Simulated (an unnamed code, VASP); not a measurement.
**MnF2: VASP beside the unnamed code**

Aim: how closely do two programs agree when they are given the same cell, functional and k mesh?

Program: the unnamed code. Level of theory: plane waves, with VASP 6.6.1 beside it; single point at PBE and single point at PBE, DFT+U. Results are calculated unless marked as measured.

**1. Starting point**

It takes space group P4_2/mnm (No. 136, tetragonal). Conventional cell: a = 4.874 Å, b = 4.874 Å, c = 3.311 Å, α = 90.00°, β = 90.00°, γ = 90.00°. Nearest to Mn lie 6 F at 2.10 to 2.13 Å. Nearest to F lie 3 Mn at 2.10 to 2.13 Å. Farther neighbours and most contacts between anions are not listed.

As a file:

```xyz
6
Lattice="4.8738 0.0000 0.0000 0.0000 4.8738 0.0000 0.0000 0.0000 3.3107" Properties=species:S:1:pos:R:3 pbc="T T T"
Mn    2.4369    2.4369    1.6554
Mn    0.0000    0.0000    0.0000
F     3.9249    0.9489    1.6554
F     3.3858    3.3858    0.0000
F     0.9489    3.9249    1.6554
F     1.4880    1.4880    0.0000
```

**2. VASP: single point, PBE**

A single point gives forces, pressure and levels at one fixed geometry, so differences don't come from the geometry; what else differs is listed under the comparison.

Lines of VASP's logs that name or quote its potential files are left out.

Input file INCAR:

```
SYSTEM = MnF2
PREC = Accurate
ENCUT = 480
EDIFF = 1E-06
NELM = 150
ISMEAR = 0
SIGMA = 0.05
LREAL = .FALSE.
ALGO = Normal
GGA = PE
NBANDS = 30
ISPIN = 2
MAGMOM = 4 -4 0 0 0 0
LMAXMIX = 4
LORBIT = 11
LWAVE = .FALSE.
LCHARG = .FALSE.
KPAR = 2
AMIX = 0.2
BMIX = 1E-04
AMIX_MAG = 0.8
BMIX_MAG = 1E-04
NEDOS = 1200
LASPH = .TRUE.
```

Input file POSCAR:

```
MnF2
1.0
    4.8738000000      0.0000000000      0.0000000000
    0.0000000000      4.8738000000      0.0000000000
    0.0000000000      0.0000000000      3.3107000000
Mn F
2 4
Direct
    0.5000000000      0.5000000000      0.5000000000
    0.0000000000      0.0000000000      0.0000000000
    0.8053000000      0.1947000000      0.5000000000
    0.6947000000      0.6947000000      0.0000000000
    0.1947000000      0.8053000000      0.5000000000
    0.3053000000      0.3053000000      0.0000000000
```

Input file KPOINTS:

```
Automatic mesh
0
Gamma
4 4 5
0 0 0
```

Potentials, in the order of the species: Mn and F (PBE family, release 64).

The run is started by

```
mpirun -np 2 vasp_std
```

Numbers of over 12 decimals in the logs are rounded to 6 here.

The program printed:

```text
[banner, memory and clock lines left out]
running    2 mpi-ranks, on    1 nodes
 distrk:  each k-point on    1 cores,    2 groups
 distr:  one band on    1 cores,    1 groups

 POSCAR found type information on POSCAR MnF
 POSCAR found :  2 types and       6 ions
 LDA part: xc-table for (Slater+PW92), standard interpolation
 POSCAR, INCAR and KPOINTS ok, starting setup
 FFT: planning ... GRIDC
 FFT: planning ... GRID_SOFT
 FFT: planning ... GRID
 WAVECAR not read
 entering main loop
       N       E                     dE             d eps       ncg     rms          rms(c)
DAV:   1     0.538088953394E+03    0.53809E+03   -0.18879E+04  2160   0.144E+03
DAV:   2     0.474027054488E+02   -0.49069E+03   -0.45928E+03  2196   0.410E+02
DAV:   3    -0.387392599966E+02   -0.86142E+02   -0.82484E+02  2996   0.198E+02
DAV:   4    -0.423707224993E+02   -0.36315E+01   -0.36134E+01  2782   0.440E+01
DAV:   5    -0.424627375279E+02   -0.92015E-01   -0.91948E-01  2658   0.658E+00    0.229E+01
DAV:   6    -0.399334099995E+02    0.25293E+01   -0.83880E+00  3378   0.288E+01    0.190E+01
DAV:   7    -0.394841903424E+02    0.44922E+00   -0.26750E+00  3392   0.166E+01    0.158E+01
DAV:   8    -0.394284250808E+02    0.55765E-01   -0.97206E-02  2902   0.378E+00    0.862E+00
DAV:   9    -0.394113236509E+02    0.17101E-01   -0.16679E-01  3520   0.523E+00    0.206E+00
DAV:  10    -0.394119738501E+02   -0.65020E-03   -0.27802E-02  3150   0.248E+00    0.421E-01
DAV:  11    -0.394120141308E+02   -0.40281E-04   -0.26626E-03  2990   0.352E-01    0.244E-01
DAV:  12    -0.394122698015E+02   -0.25567E-03   -0.11303E-03  3324   0.374E-01    0.938E-02
DAV:  13    -0.394122837672E+02   -0.13966E-04   -0.19839E-05  2946   0.532E-02    0.595E-02
DAV:  14    -0.394122766979E+02    0.70694E-05   -0.45195E-05  2842   0.499E-02    0.166E-02
DAV:  15    -0.394122782729E+02   -0.15751E-05   -0.83668E-06  2204   0.202E-02    0.580E-03
DAV:  16    -0.394122784278E+02   -0.15491E-06   -0.35100E-07  1464   0.578E-03
   1 F= -.39412278E+02 E0= -.39412278E+02  d E =-.207601E-12  mag=     0.0000
```

Hardware: 2 MPI ranks of Intel Xeon Platinum 8488C (Sapphire Rapids), shared host.

OUTCAR, selected parts (step 2):

```text
ion  position               nearest neighbor table
   1  0.500  0.500  0.500-   3 2.10   5 2.10   4 2.13   6 2.13   4 2.13   6 2.13
   2  0.000  0.000  0.000-   4 2.10   6 2.10   5 2.13   3 2.13   3 2.13   5 2.13
   3  0.805  0.195  0.500-   1 2.10   2 2.13   2 2.13
   4  0.695  0.695  0.000-   2 2.10   1 2.13   1 2.13
   5  0.195  0.805  0.500-   1 2.10   2 2.13   2 2.13
   6  0.305  0.305  0.000-   2 2.10   1 2.13   1 2.13

  LATTYP: Found a simple tetragonal cell.
 ALAT       =     4.8738000000
 C/A-ratio  =     0.6792851574

 Subroutine GETGRP returns: Found 16 space group operations
 (whereof  8 operations were pure point group operations)

The static configuration has the point symmetry D_2h.
 The point group associated with its full space group is D_4h.

 Found     18 irreducible k-points:

   k-points           NKPTS =     18   k-points in BZ     NKDIM =     18   number of bands    NBANDS=     30

   dimension x,y,z NGX =    36 NGY =   36 NGZ =   24
   dimension x,y,z NGXF=    72 NGYF=   72 NGZF=   48

   ENCUT  =  480.0 eV  35.28 Ry    5.94 a.u.   8.71  8.71  5.91*2*pi/ulx,y,z

   NELECT =      42.0000    total number of electrons

 k-points in reciprocal lattice and weights: Automatic mesh
   0.00000000  0.00000000  0.00000000       0.013
   0.25000000  0.00000000  0.00000000       0.050
   0.50000000  0.00000000  0.00000000       0.025
   0.25000000  0.25000000  0.00000000       0.050
   0.50000000  0.25000000  0.00000000       0.050
   0.50000000  0.50000000  0.00000000       0.013
   0.00000000  0.00000000  0.20000000       0.025
   0.25000000  0.00000000  0.20000000       0.100
   0.50000000  0.00000000  0.20000000       0.050
[...]
0.50000000  0.25000000  0.40000000       0.100
   0.50000000  0.50000000  0.40000000       0.025

 average (electrostatic) potential at core
       1 -47.1032       2 -47.1032       3 -78.1152       4 -78.1152       5 -78.1152
       6 -78.1152

 E-fermi :   2.0273

 spin component 1
 k-point     1 :       0.0000    0.0000    0.0000
  band No.  band energies     occupation
    ...
     17       0.0964      1.00000
     18       0.3163      1.00000
     19       0.4873      1.00000
     20       1.3734      1.00000
     21       1.7270      1.00000
     22       4.0187      0.00000
     23       4.3537      0.00000
     24       4.8198      0.00000
     25       4.8226      0.00000
     26       5.7739      0.00000
    ...

 k-point     2 :       0.2500    0.0000    0.0000
  band No.  band energies     occupation
    ...
     17       0.1220      1.00000
     18       0.3402      1.00000
     19       0.5019      1.00000
     20       1.5287      1.00000
     21       1.7582      1.00000
     22       4.3125      0.00000
     23       4.7568      0.00000
     24       4.7910      0.00000
     25       4.8091      0.00000
     26       5.7080      0.00000
    ...

 k-point     3 :       0.5000    0.0000    0.0000
  band No.  band energies     occupation
    ...
     17       0.1452      1.00000
     18       0.3631      1.00000
     19       0.5143      1.00000
     20       1.6794      1.00000
     21       1.7896      1.00000
     22       4.3430      0.00000
     23       4.7617      0.00000
     24       4.7834      0.00000
     25       5.5993      0.00000
     26       5.7689      0.00000
    ...

 k-point     4 :       0.2500    0.2500    0.0000
  band No.  band energies     occupation
    ...
     17       0.1336      1.00000
     18       0.3209      1.00000
     19       0.5331      1.00000
     20       1.3739      1.00000
     21       1.7891      1.00000
     22       4.3452      0.00000
     23       4.7624      0.00000
     24       4.7927      0.00000
     25       5.0806      0.00000
     26       5.7985      0.00000
    ...

 k-point     5 :       0.5000    0.2500    0.0000
  band No.  band energies     occupation
    ...
     17       0.1229      1.00000
     18       0.3445      1.00000
     19       0.5413      1.00000
     20       1.4521      1.00000
     21       1.7588      1.00000
     22       4.3762      0.00000
     23       4.7894      0.00000
     24       4.7945      0.00000
     25       5.2276      0.00000
     26       5.7847      0.00000
    ...

 k-point     6 :       0.5000    0.5000    0.0000
  band No.  band energies     occupation
    ...
     17       0.0956      1.00000
     18       0.3256      1.00000
     19       0.5642      1.00000
     20       1.2269      1.00000
     21       1.7290      1.00000
     22       4.4062      0.00000
     23       4.8039      0.00000
     24       4.8162      0.00000
     25       5.0459      0.00000
     26       5.8007      0.00000
    ...

  Total        0.7964975      0.7964975      0.8445040     -0.0000000      0.0000000      0.0000000
  in kB       16.2270566     16.2270566     17.2050938     -0.0000000      0.0000000      0.0000000
  external PRESSURE =      16.5530690 kB  Pullay stress =       0.0000000 kB

  energy-cutoff  :      480.00
  volume of cell :       78.64
      direct lattice vectors                 reciprocal lattice vectors
     4.873800000  0.000000000  0.000000000     0.205178711  0.000000000  0.000000000
     0.000000000  4.873800000  0.000000000     0.000000000  0.205178711  0.000000000
     0.000000000  0.000000000  3.310700000     0.000000000  0.000000000  0.302050926

 POSITION                                       TOTAL-FORCE (eV/Angst)
 -----------------------------------------------------------------------------------
      2.43690      2.43690      1.65535         0.000000      0.000000      0.000000
      0.00000      0.00000      0.00000         0.000000      0.000000      0.000000
      3.92487      0.94893      1.65535        -0.073834      0.073834     -0.000000
      3.38583      3.38583      0.00000         0.073834      0.073834     -0.000000
      0.94893      3.92487      1.65535         0.073834     -0.073834      0.000000
      1.48797      1.48797      0.00000        -0.073834     -0.073834      0.000000
 -----------------------------------------------------------------------------------
    total drift:                                0.000000      0.000000     -0.000000

  FREE ENERGIE OF THE ION-ELECTRON SYSTEM (eV)
  ---------------------------------------------------
  free  energy   TOTEN  =       -39.4122784278 eV

  energy  without entropy=      -39.4122784278  energy(sigma->0) =      -39.41227843

 total charge
# of ion       s       p       d       tot
------------------------------------------
    1        0.166   0.196   4.942   5.304
    2        0.166   0.196   4.942   5.304
    3        1.741   4.365   0.000   6.106
    4        1.741   4.365   0.000   6.106
    5        1.741   4.365   0.000   6.106
    6        1.741   4.365   0.000   6.106
--------------------------------------------------
tot          7.297  17.851   9.885  35.033

 magnetization (x)
# of ion       s       p       d       tot
------------------------------------------
    1        0.018   0.016   4.491   4.524
    2       -0.018  -0.016  -4.491  -4.524
    3       -0.002  -0.025   0.000  -0.028
    4        0.002   0.025   0.000   0.028
    5       -0.002  -0.025   0.000  -0.028
    6        0.002   0.025   0.000   0.028
--------------------------------------------------
tot          0.000  -0.000   0.000   0.000

[... 2 further parts left out ...]
```

The magnetic state follows from one typed start and may not be the lowest. The gap is read on the k-mesh alone, so it is an upper bound where the band edges lie off the mesh. The data set Mn keeps the semicore shell frozen, which is cheaper and a little less accurate.

**3. The unnamed code: single point, PBE**

The unnamed code runs on its default PAW (the set named soft_2) files.

The same cell, functional, mesh and smearing now go to the unnamed code, which takes its cutoff from its data sets.

Input file input.yaml:

```yaml
crystal:
  lattice:
    - [4.8738, 0.0, 0.0]
    - [0.0, 4.8738, 0.0]
    - [0.0, 0.0, 3.3107]
  atoms:
    - { symbol: Mn, position: [0.5, 0.5, 0.5], spin: 4.0 }
    - { symbol: Mn, position: [0.0, 0.0, 0.0], spin: -4.0 }
    - { symbol: F, position: [0.8053, 0.1947, 0.5] }
    - { symbol: F, position: [0.6947, 0.6947, 0.0] }
    - { symbol: F, position: [0.1947, 0.8053, 0.5] }
    - { symbol: F, position: [0.3053, 0.3053, 0.0] }
hamiltonian:
  xc: pbe
  pseudopotentials: { kind: paw }
magnetization:
  spin_polarized: true
kpoints:
  mp_grid: { grid: [4, 4, 5] }
scf:
  occupations: { method: gaussian, width: 0.05 }
  n_extra_bands: 11
output:
  forces: true
  stress: true
  eigenvalues: true
```

The run is started by

```
dft run input.yaml --threads 4 --pin off --max-ram 9216MiB --backend cpu --events-out ev --progress --plain --runs-dir out
```

The program printed:

```text
scf.n_extra_bands = 11 over 29 filled bands (N_el = 58.0): the run solves 40 bands
Engine: dft, aarch64-unknown-linux-gnu
Pseudopotentials: kind: paw
Pseudopotential: Mn, paw, valence charge 15, recommended cutoff 420 eV (normal), Mn.paw
Pseudopotential: F, paw, valence charge 7, recommended cutoff 420 eV (normal), F.paw
Functional definition: PBE
  parameter kappa = 0.804
  parameter beta = 0.066725
  exchange = pbe_x(kappa = kappa, mu = beta*pi^2/3)
  correlation = pbe_c(beta = beta)
Crystal: 6 atoms, lattice volume = 78.642 Å³
Basis set: ecut = 420 eV, 1519 PW (Γ), exchange–correlation on 72×72×48 points (8 copies of the dense FFT grid, shifted against one another)
Bands: 40, of which v1, the nominal top of the filled ones, is band 29 counted from 1 (28 counted from 0)
Symmetry: 8 space group operations
Space group: Cmmm (ITA 65), of the structure as read, at distance tolerance 4.3e-5 Å
Magnetic group: BNS 136.498 (UNI 1158), of the structure as read, at distance tolerance 4.3e-5 Å
k-points: 21 of 80
Non-local potential: Mn, projectors of the file, l = 0: 3, l = 1: 2, l = 2: 3, l = 3: 1
Non-local potential: F, projectors of the file, l = 0: 2, l = 1: 2, l = 2: 1
PAW form: soft (Blöchl's): semilocal exchange-correlation on the pseudo side does not see the compensation charge
PAW one-centre angular grid: Mn, 590 points (default); XC on 64 Gauss nodes
PAW one-centre angular grid: F, 110 points (default); XC on 64 Gauss nodes
Initial density: superposition of atomic densities (chi_scale 0.1, normalization cell, long waves kept (reshape's long-wave potential 0.01 eV rms))
Starting moments: Σ|m| = 8 μB on 2 of 6 sites
Starting magnetic order: altermagnet, d-wave, planar spin-momentum locking; spin-degenerate planes through Γ normal to [0 1 0], [1 0 0] of the run's lattice
Initial wavefunctions: pseudopotential atomic-orbital guess
Functional: x = pbe(κ = 0.804, μ = 0.219515), c = pbe(β = 0.066725)
SCF iter   1: F=—  HF=-11044.827886 eV  |F-HF|=—  |Δ(HF+E_count)|=         —  Δρ=1.78e-1 (↑1.78e-1 ↓1.78e-1)  dr2=8.89e1  dr2_m=5.25e-1  M=-0.000 μB ∫|m|=7.604 μB  β_m=0.30  ethr=3.10e-3  ⟨swp⟩=5.3  Hψ=6171  notcnv=0  defer=7
Mixer restart at iter 1: flushing history
preconditioner: auto → Kerker (q_TF=auto, 2.593 Å⁻¹)  [metal: Δε(μ)=0.031 eV  Ē_g=11.813 eV  σ=0.050 eV  W_gap=0.33  n_scr=22 (ndim 8)  ℏωp=27.1 eV  f_vac=0.063  D(μ)=2.94/eV (n_scr^D=22)]
spin=Collinear: Kerker preconditioning applied to the charge; magnetization (m = ρ↑ − ρ↓) channel mixes plain (no charge-response kernel on spin).
SCF iter   2: F=—  HF=-11036.698881 eV  |F-HF|=—  |Δ(HF+E_count)|=    8.13e0  Δρ=7.12e-2 (↑7.12e-2 ↓7.12e-2)  dr2=7.90e0  dr2_m=2.23e0  M=0.000 μB ∫|m|=9.295 μB  β_m=0.35  ethr=3.10e-3  ⟨swp⟩=4.0  Hψ=3977  notcnv=0  defer=228
preconditioner: auto → Resta (q_TF=auto, 2.593 Å⁻¹)  ε∞=5.2  [insulator: Δε(μ)=1.801 eV  Ē_g=13.245 eV  σ=0.050 eV  W_gap=1.00  n_scr=22 (ndim 8)  ℏωp=27.1 eV  f_vac=0.057  D(μ)=0.00/eV (n_scr^D=0)  ε∞_Penn≈5.2]
spin=Collinear: Resta preconditioning applied to the charge; magnetization (m = ρ↑ − ρ↓) channel mixes plain (no charge-response kernel on spin).
SCF iter   3: F=—  HF=-11034.920524 eV  |F-HF|=—  |Δ(HF+E_count)|=    1.78e0  Δρ=3.87e-2 (↑3.87e-2 ↓3.87e-2)  dr2=2.24e0  dr2_m=7.24e-1  M=0.000 μB ∫|m|=9.457 μB  β_m=0.55  ethr=3.10e-3  ⟨swp⟩=3.0  Hψ=2602  notcnv=0  defer=204
SCF iter   4: F=—  HF=-11034.007192 eV  |F-HF|=—  |Δ(HF+E_count)|=   9.13e-1  Δρ=9.11e-3 (↑9.11e-3 ↓9.11e-3)  dr2=1.59e-1  dr2_m=3.40e-3  M=0.000 μB ∫|m|=9.565 μB  β_m=0.77  ethr=3.10e-3  ⟨swp⟩=3.0  Hψ=2830  notcnv=0  defer=190
SCF iter   5: F=—  HF=-11034.064912 eV  |F-HF|=—  |Δ(HF+E_count)|=   5.77e-2  Δρ=2.99e-3 (↑2.99e-3 ↓2.99e-3)  dr2=2.06e-2  dr2_m=4.72e-4  M=0.000 μB ∫|m|=9.586 μB  β_m=0.89  ethr=2.74e-4  ⟨swp⟩=3.2  Hψ=3258  notcnv=0  defer=190
SCF iter   6: F=—  HF=-11034.070840 eV  |F-HF|=—  |Δ(HF+E_count)|=   5.93e-3  Δρ=1.09e-3 (↑1.09e-3 ↓1.09e-3)  dr2=1.47e-3  dr2_m=5.48e-4  M=0.000 μB ∫|m|=9.588 μB  β_m=0.94  ethr=3.56e-5  ⟨swp⟩=2.2  Hψ=2694  notcnv=0  defer=190
SCF iter   7: F=—  HF=-11034.071916 eV  |F-HF|=—  |Δ(HF+E_count)|=   1.08e-3  Δρ=4.01e-4 (↑3.96e-4 ↓4.01e-4)  dr2=2.54e-4  dr2_m=2.80e-6  M=0.000 μB ∫|m|=9.585 μB  β_m=0.83  ethr=2.53e-6  ⟨swp⟩=2.0  Hψ=2830  notcnv=0  defer=190
SCF iter   8: F=—  HF=-11034.071913 eV  |F-HF|=—  |Δ(HF+E_count)|=   2.44e-6  Δρ=6.63e-5 (↑6.62e-5 ↓6.63e-5)  dr2=1.12e-5  dr2_m=8.03e-7  M=0.000 μB ∫|m|=9.586 μB  β_m=0.91  ethr=4.38e-7  ⟨swp⟩=2.0  Hψ=2814  notcnv=0  defer=190
SCF iter   9: F=—  HF=-11034.071911 eV  |F-HF|=—  |Δ(HF+E_count)|=   2.34e-6  Δρ=1.34e-5 (↑1.31e-5 ↓1.34e-5)  dr2=5.43e-7  dr2_m=1.40e-8  M=0.000 μB ∫|m|=9.586 μB  β_m=0.96  ethr=1.94e-8  ⟨swp⟩=2.0  Hψ=2417  notcnv=0  defer=190
SCF iter  10: F=—  HF=-11034.071912 eV  |F-HF|=—  |Δ(HF+E_count)|=   1.34e-6  Δρ=5.19e-6 (↑4.18e-6 ↓5.19e-6)  dr2=4.72e-8  dr2_m=3.08e-9  M=0.000 μB ∫|m|=9.586 μB  β_m=0.97  ethr=9.36e-10  ⟨swp⟩=2.0  Hψ=2488  notcnv=0  defer=190
SCF iter  11: F=-11034.071912 eV  HF=-11034.071912 eV  |F-HF|=3.19e-8  |Δ(HF+E_count)|=   5.31e-8  Δρ=4.96e-6 (↑4.96e-6 ↓4.02e-6)  dr2=3.49e-8  dr2_m=2.56e-9  M=0.000 μB ∫|m|=9.586 μB  ethr=8.13e-11  ⟨swp⟩=8.1  Hψ=7676  notcnv=0
SCF 1 converged in 11 iterations: F = -11034.071912 eV  dr2 = 3.49e-8
  greatest PAW one-centre occupation: 1.005 electrons in one spin orbital (limit 2), on the Mn atom at site 1 (counted from 0), in its partial waves of l = 1
SCF converged after 11 iterations
Magnetization: 0.0000 μB (29.0000 up, 29.0000 down)
Absolute magnetization: 9.5885 μB (∫|ρ↑−ρ↓|, with the PAW one-centre terms)
Spin contamination: 4.9198 ħ² per cell (⟨S²⟩ above its minimum at these occupations)
Per-site moments (μB) at R_I (Å): [(4.146667, 0.868027), (-4.146656, 0.868027), (-0.031094, 0.868027), (0.031097, 0.868027), (-0.031094, 0.868027), (0.031097, 0.868027)]
Free energy (F): -11034.071912 eV
Harris-Foulkes:  -11034.071912 eV  (|F-HF|=3.19e-8)
Internal energy: -11034.071912 eV  (E = F + TS)
E sigma→0 (E₀):  -11034.071912 eV
Fermi energy:    7.834181 eV
--- Per-component energies (eV) ---
  E_band       = -815.496226
  E_kinetic    = 1422.743653
  E_local      = -7233.154336  (includes V_loc(G=0)·N_el)
  E_nonlocal   = 807.976932
  E_hartree    = 2883.758476
  E_xc         = -538.456906
  E_vxc        = -689.057365  (∫ρ·V_xc dr)
  E_paw        = -3421.940328  (= ΣΔE_a)
  E_vpaw       = -891.529698  (= ΣTr[D̂ρ^β])
  E_aug_tail   = 0.008165  (compensation charges beyond the density's cutoff)
  E_ewald      = -4955.007567
  E_smearing   = -0.000000  (= −TS)
  E_closure    = 0.000000  (closes the sum)
  Σ components = -11034.071912   (vs F -11034.071912, Δ=0.00e0)
--- Forces (eV/Å), atoms counted from 1 ---
  atom   1  Mn     0.00000000     0.00000000     0.00000000
  atom   2  Mn    -0.00000000    -0.00000000     0.00000000
  atom   3  F     -0.07370007     0.07370007     0.00000000
  atom   4  F      0.07369971     0.07369971     0.00000000
  atom   5  F      0.07370007    -0.07370007     0.00000000
  atom   6  F     -0.07369971    -0.07369971     0.00000000
  max |Σ_I F_I| component: 2.78e-17 eV/Å
--- Stress (GPa, compression-positive) ---
        2.615124       0.000086       0.000000
        0.000086       2.615124       0.000000
        0.000000       0.000000       2.721760
  P = ⅓ Tr σ = 2.6507 GPa (26.507 kbar)
--- Band table (eV; the first three rows and the last of 42) ---
  k-point 0 ↑: bands = [... 25 lower, 5.2841, 5.4569, 6.3370, 6.6886, 8.9167, 9.3109, 9.7835, 9.7855, ... 7 higher]
  k-point 1 ↑: bands = [... 25 lower, 5.3896, 5.3942, 6.3740, 6.4444, 9.4517, 9.7010, 9.7246, 9.9002, ... 7 higher]
  k-point 2 ↑: bands = [... 25 lower, 5.3081, 5.5452, 6.2265, 6.4506, 9.5610, 9.6338, 9.6587, 10.4031, ... 7 higher]
  k-point 20 ↓: bands = [... 25 lower, 5.2737, 5.4511, 6.2164, 6.5806, 9.5384, 9.6105, 9.7287, 10.3324, ... 7 higher]
```

It took 3.1 s on 4 threads of Arm Neoverse V1, shared host; peak memory 0.51 GiB.

In the SCF lines HF is the Harris–Foulkes energy and dr2 the Hartree energy of the density residual, in eV; the loop may stop once dr2 is under the threshold and the program's other checks hold. Hψ counts applications of the Hamiltonian.

The run ends at a pressure of 2.65 GPa, with forces up to 0.10 eV/Å.

(Part 1 of 2 ends here.)

[Lines on the potential files, build, host, timing and source positions are cut from VASP's logs without a mark.]

[Logs are printed without paths, hosts, clocks, repeated set-up lines and the standing remarks that a program may print on its own settings, such as how far it seeks lower states.]

[Hosts, paths, dates, database ids (printed as entryN), source tags and the programs' standing remarks are cut or masked in the printed files.]
